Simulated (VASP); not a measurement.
# KCaF3 (Pm-3m) in VASP: a series of runs, part 3 of 3

VASP 6.6.1. The steps go on from the part before.

### Step 4. Single point, PBEsol

Input file INCAR:

```
SYSTEM = KCaF3
ALGO = Normal
EDIFF = 1E-6
ENCUT = 600
GGA = PS
GGA_COMPAT = .False.
ISIF = 2
ISMEAR = 0
LASPH = .True.
LCHARG = .False.
LREAL = .False.
LWAVE = .False.
NBANDS = 28
NELM = 120
PREC = Accurate
SIGMA = 0.01
```

Input file KPOINTS:

```
k-points
0
Gamma
  4 4 4
  0 0 0
```

Input file POSCAR:

```
KCaF3
1.0
    4.4817260000      0.0000000000      0.0000000000
    0.0000000000      4.4817260000      0.0000000000
    0.0000000000      0.0000000000      4.4817260000
K Ca F
1 1 3
Direct
    0.5000000000      0.5000000000      0.5000000000
    0.0000000000      0.0000000000      0.0000000000
    0.0000000000      0.5000000000      0.0000000000
    0.0000000000      0.0000000000      0.5000000000
    0.5000000000      0.0000000000      0.0000000000
```

Potentials or basis: VASP PAW PBE potentials, release 64 (K_sv, Ca_sv, F).

Run with:

```sh
$ cat potpaw_PBE.64/K_sv/POTCAR potpaw_PBE.64/Ca_sv/POTCAR potpaw_PBE.64/F/POTCAR > POTCAR
$ mpirun -np 1 vasp_std > vasp.out
```

OUTCAR:

```text
SYSTEM = KCaF3
   EDIFF = 1E-6
   ENCUT = 600
   GGA = PS
   ISIF = 2
   ISMEAR = 0
   LASPH = .True.
   LREAL = .False.
   NELM = 120
   PREC = Accurate

 ion  position               nearest neighbor table
   1  0.500  0.500  0.500-
   2  0.000  0.000  0.000-   3 2.24   4 2.24   5 2.24   4 2.24   3 2.24   5 2.24
   3  0.000  0.500  0.000-   2 2.24   2 2.24
   4  0.000  0.000  0.500-   2 2.24   2 2.24
   5  0.500  0.000  0.000-   2 2.24   2 2.24

  LATTYP: Found a simple cubic cell.
 ALAT       =     4.4817260000

  Lattice vectors:

 A1 = (   4.4817260000,   0.0000000000,   0.0000000000)
 A2 = (   0.0000000000,   4.4817260000,   0.0000000000)
 A3 = (   0.0000000000,   0.0000000000,   4.4817260000)

Analysis of symmetry for initial positions (statically):
=====================================================================
 Subroutine PRICEL returns:
 Original cell was already a primitive cell.

 Routine SETGRP: Setting up the symmetry group for a
 simple cubic supercell.

 Subroutine GETGRP returns: Found 48 space group operations
 (whereof 48 operations were pure point group operations)
 out of a pool of 48 trial point group operations.

The static configuration has the point symmetry O_h .

Analysis of symmetry for dynamics (positions and initial velocities):
=====================================================================
 Subroutine PRICEL returns:
 Original cell was already a primitive cell.

 Routine SETGRP: Setting up the symmetry group for a
 simple cubic supercell.

 Subroutine GETGRP returns: Found 48 space group operations
 (whereof 48 operations were pure point group operations)
 out of a pool of 48 trial point group operations.

The dynamic configuration has the point symmetry O_h .

 Subroutine INISYM returns: Found 48 space group operations
 (whereof 48 operations are pure point group operations),
 and found     1 'primitive' translations

----------------------------------------------------------------------------------------

                                     Primitive cell

  volume of cell :      90.0194

  direct lattice vectors                    reciprocal lattice vectors
     4.481726000  0.000000000  0.000000000     0.223128322  0.000000000  0.000000000
     0.000000000  4.481726000  0.000000000     0.000000000  0.223128322  0.000000000
     0.000000000  0.000000000  4.481726000     0.000000000  0.000000000  0.223128322

  length of vectors
     4.481726000  4.481726000  4.481726000     0.223128322  0.223128322  0.223128322

  position of ions in fractional coordinates (direct lattice)
     0.500000000  0.500000000  0.500000000
     0.000000000  0.000000000  0.000000000
     0.000000000  0.500000000  0.000000000
     0.000000000  0.000000000  0.500000000
     0.500000000  0.000000000  0.000000000

  ion indices of the primitive-cell ions
   primitive index   ion index
                 1           1
                 2           2
                 3           3
                 4           4
                 5           5
[... 21 lines left out ...]

 Subroutine IBZKPT returns following result:
 ===========================================

 Found     10 irreducible k-points:

 Following reciprocal coordinates:
            Coordinates               Weight
  0.000000  0.000000  0.000000      1.000000
  0.250000  0.000000  0.000000      6.000000
  0.500000  0.000000  0.000000      3.000000
  0.250000  0.250000  0.000000     12.000000
  0.500000  0.250000  0.000000     12.000000
  0.500000  0.500000  0.000000      3.000000
  0.250000  0.250000  0.250000      8.000000
  0.500000  0.250000  0.250000     12.000000
  0.500000  0.500000  0.250000      6.000000
  0.500000  0.500000  0.500000      1.000000
   k-points           NKPTS =     10   k-points in BZ     NKDIM =     10   number of bands    NBANDS=     28
   number of dos      NEDOS =    301   number of ions     NIONS =      5
   total plane-waves  NPLWV =  46656
   dimension x,y,z NGX =    36 NGY =   36 NGZ =   36
   dimension x,y,z NGXF=    72 NGYF=   72 NGZF=   72
   ions per type =               1   1   3
   NGX,Y,Z   is equivalent  to a cutoff of  13.35, 13.35, 13.35 a.u.
   NGXF,Y,Z  is equivalent  to a cutoff of  26.71, 26.71, 26.71 a.u.
 SYSTEM =  KCaF3
   PREC   = accura    normal or accurate (medium, high low for compatibility)
   ISTART =      0    job   : 0-new  1-cont  2-samecut
   ICHARG =      2    charge: 1-file 2-atom 10-const
   ISPIN  =      1    spin polarized calculation?
   LNONCOLLINEAR =      F non collinear calculations
   LSORBIT =      F    spin-orbit coupling
   LASPH  =      T    aspherical Exc in radial PAW
   ENCUT  =  600.0 eV  44.10 Ry    6.64 a.u.   8.95  8.95  8.95*2*pi/ulx,y,z
   NELM   =    120;   NELMIN=  2; NELMDL= -5     # of ELM steps
   EDIFF  = 0.1E-05   stopping-criterion for ELM
   LREAL  =      F    real-space projection
   EDIFFG = 0.1E-04   stopping-criterion for IOM
   NSW    =      0    number of steps for IOM
   IBRION =     -1    ionic relax: 0-MD 1-quasi-New 2-CG
   NFREE  =      0    steps in history (QN), initial steepest desc. (CG)
   ISIF   =      2    stress and relaxation
   ISYM   =      2    0-nonsym 1-usesym 2-fastsym
   POTIM  = 0.5000    time-step for ionic-motion
   TEBEG  =    0.0;   TEEND  =   0.0 temperature during run
   PSTRESS=    0.0 pullay stress
   NELECT =      40.0000    total number of electrons
   NUPDOWN=      -1.0000    fix difference up-down
   EMIN   =  10.00;   EMAX   =-10.00  energy-range for DOS
   EFERMI =   0.00;   METHOD = LEGACY
   ISMEAR =     0;   SIGMA  =   0.01  broadening in eV -4-tet -1-fermi 0-gaus
   EFERMI_NEDOS =   21; number of points for ismear=-14 and -15
   IALGO  =     38    algorithm
   IMIX   =      4    mixing-type and parameters
     AMIX     =   0.40;   BMIX     =  1.00
     AMIX_MAG =   1.60;   BMIX_MAG =  1.00
  volume/ion in A,a.u.               =      18.00       121.50
  Fermi-wavevector in a.u.,A,eV,Ry     =   1.249250  2.360741 21.233616  1.560627
  Thomas-Fermi vector in A             =   2.383300
   LORBIT       =      0    0 simple, 1 ext, 2 COOP (PROOUT), +10 PAW based schemes
   GGA     = PS    functional components
   LHFCALC =     F    Hartree Fock is set to
   AEXX    =    0.0000 exact exchange contribution
   IVDW    =     0    specifies the selected vdW correction
   LEPSILON=     F    determine dielectric tensor
   LRPA    =     F    only Hartree local field effects (RPA)
 non-spin polarized calculation
 Gauss-broadening in eV      SIGMA  =   0.01
  energy-cutoff  :      600.00
  volume of cell :       90.02
 maximum number of plane-waves:      3024
 NGX is ok and might be reduce to    36
   NGX = 17   NGY = 17   NGZ = 17

 number of electron      40.0000007 magnetization

 Free energy of the ion-electron system (eV)
  ---------------------------------------------------
  ext. energy  EPLUGINS =         0.00000000
  ---------------------------------------------------
  free energy    TOTEN  =       -26.26931152 eV

  energy without entropy =      -26.26931152  energy(sigma->0) =      -26.26931152

 E-fermi :  -2.5902     XC(G=0):  -8.6277

 val. band max:       -2.6845995285   @ k =   0.5000   0.5000   0.5000
 cond. band min:       3.3392499301   @ k =   0.0000   0.0000   0.0000
 fundamental gap:      6.0238494586
 Fermi energy:        -2.5901915405

 k-point     1 :       0.0000    0.0000    0.0000
  band No.  band energies     occupation
      1     -37.9835      2.00000
      2     -29.2239      2.00000
      3     -21.7609      2.00000
      4     -21.6480      2.00000
      5     -21.6480      2.00000
      6     -19.2195      2.00000
[... 299 lines left out ...]
     27       8.2479      0.00000
     28       9.6575      0.00000

------------------------ aborting loop because EDIFF is reached ----------------------------------------

  FORCE on cell =-STRESS in cart. coord.  units (eV):
  Direction    XX          YY          ZZ          XY          YZ          ZX
  --------------------------------------------------------------------------------------
  -------------------------------------------------------------------------------------
  Total       -1.2747698     -1.2747698     -1.2747698     -0.0000000     -0.0000000      0.0000000
  in kB      -22.6885338    -22.6885338    -22.6885338     -0.0000000     -0.0000000      0.0000000
  external PRESSURE =     -22.6885338 kB  Pullay stress =       0.0000000 kB

 VOLUME and BASIS-vectors are now :
 -----------------------------------------------------------------------------
  energy-cutoff  :      600.00
  volume of cell :       90.02
      direct lattice vectors                 reciprocal lattice vectors
     4.481726000  0.000000000  0.000000000     0.223128322  0.000000000  0.000000000
     0.000000000  4.481726000  0.000000000     0.000000000  0.223128322  0.000000000
     0.000000000  0.000000000  4.481726000     0.000000000  0.000000000  0.223128322

 POSITION                                       TOTAL-FORCE (eV/Angst)
 -----------------------------------------------------------------------------------
      2.24086      2.24086      2.24086         0.000000      0.000000      0.000000
      0.00000      0.00000      0.00000         0.000000      0.000000      0.000000
      0.00000      2.24086      0.00000         0.000000      0.000000      0.000000
      0.00000      0.00000      2.24086         0.000000      0.000000      0.000000
      2.24086      0.00000      0.00000         0.000000      0.000000      0.000000
 -----------------------------------------------------------------------------------
    total drift:                                0.000000      0.000000     -0.000000

  FREE ENERGIE OF THE ION-ELECTRON SYSTEM (eV)
  ---------------------------------------------------
  free  energy   TOTEN  =       -26.2693115162 eV

  energy  without entropy=      -26.2693115162  energy(sigma->0) =      -26.26931152
```

stdout:

```text
POSCAR found type information on POSCAR K CaF
 POSCAR found :  3 types and       5 ions
 scaLAPACK will be used
 -----------------------------------------------------------------------------
|                                                                             |
|                                                                             |
|     You enforced a specific xc type in the INCAR file but a different       |
|     I HOPE YOU KNOW WHAT YOU ARE DOING!                                     |
|                                                                             |
 -----------------------------------------------------------------------------

 LDA part: xc-table for (Slater+PW92), standard interpolation
 POSCAR, INCAR and KPOINTS ok, starting setup
 FFT: planning ... GRIDC
 FFT: planning ... GRID_SOFT
 FFT: planning ... GRID
 WAVECAR not read
 entering main loop
```

Run time: 44 s. Hardware: 1 thread of Intel Xeon 8259CL, shared host; peak memory 0.21 GiB.

Results:

* Free energy: -26.2693 eV
* Pressure: -2.3 GPa
* Band gap on the k mesh: 6.02 eV (least direct gap 6.20 eV)

Caveat: the PAW data sets were made with another functional, which shifts forces and pressure a little.

### Step 5. Single point, PBEsol

Input file INCAR:

```
SYSTEM = KCaF3
  ALGO = Normal
  EDIFF = 1E-6
  ENCUT = 600
  GGA = PS
  GGA_COMPAT = .False.
  ISIF = 2
  ISMEAR = 0
  LASPH = .True.
  LCHARG = .True.
  LELF = .True.
  LREAL = .False.
  LVHAR = .True.
  LWAVE = .False.
  NBANDS = 28
  NELM = 120
  PREC = Accurate
  SIGMA = 0.01
```

Input file KPOINTS:

```
k-points
0
Gamma
  5 5 5
  0 0 0
```

POSCAR is that of step 4.

Run with:

```sh
$ cat potpaw_PBE.64/K_sv/POTCAR potpaw_PBE.64/Ca_sv/POTCAR potpaw_PBE.64/F/POTCAR > POTCAR
$ mpirun -np 1 vasp_std > vasp.out
```

Run time: 51 s. Hardware: 1 thread of Intel Xeon 8259CL, shared host; peak memory 0.21 GiB.

The run converged. Its results:

| Property | Result |
| --- | --- |
| Free energy | -26.2697 eV |
| Pressure | -2.3 GPa |
| Band gap on the k mesh | 6.06 eV (least direct gap 6.20 eV) |

Levels at points of the mesh, in eV from the valence-band top:
| k point | band 17 | band 18 | band 19 | band 20 | band 21 | band 22 | band 23 | band 24 |
| --- | --- | --- | --- | --- | --- | --- | --- | --- |
| (0.00, 0.00, 0.00) | -0.34 | -0.13 | -0.13 | -0.13 | 6.06 | 8.85 | 8.85 | 8.85 |

Caveat: the PAW data sets were made with another functional, which shifts forces and pressure a little; an odd mesh through Γ misses points on the zone boundary, where band edges can lie.

### Step 6. The runs side by side

| k mesh | gap on the mesh (eV) | pressure (GPa) |
| --- | --- | --- |
| 2 × 2 × 2 | 6.01 | -2.0 |
| 3 × 3 × 3 | 6.12 | -2.2 |
| 4 × 4 × 4 | 6.02 | -2.3 |
| 5 × 5 × 5 | 6.06 | -2.3 |

Alike in all rows: task single point; level PBEsol; potentials or basis VASP PAW PBE potentials, release 64 (K_sv, Ca_sv, F); no spin polarisation; cell as given; cutoff (eV) 600; smearing gaussian 0.01 eV.

Caveats: some runs use coarse meshes; the PAW data sets were made with another functional, which shifts forces and pressure a little; an odd mesh through Γ misses points on the zone boundary, where band edges can lie (at least some runs).

Total energies depend on the potentials used, so only differences within one code and one set of settings carry meaning.
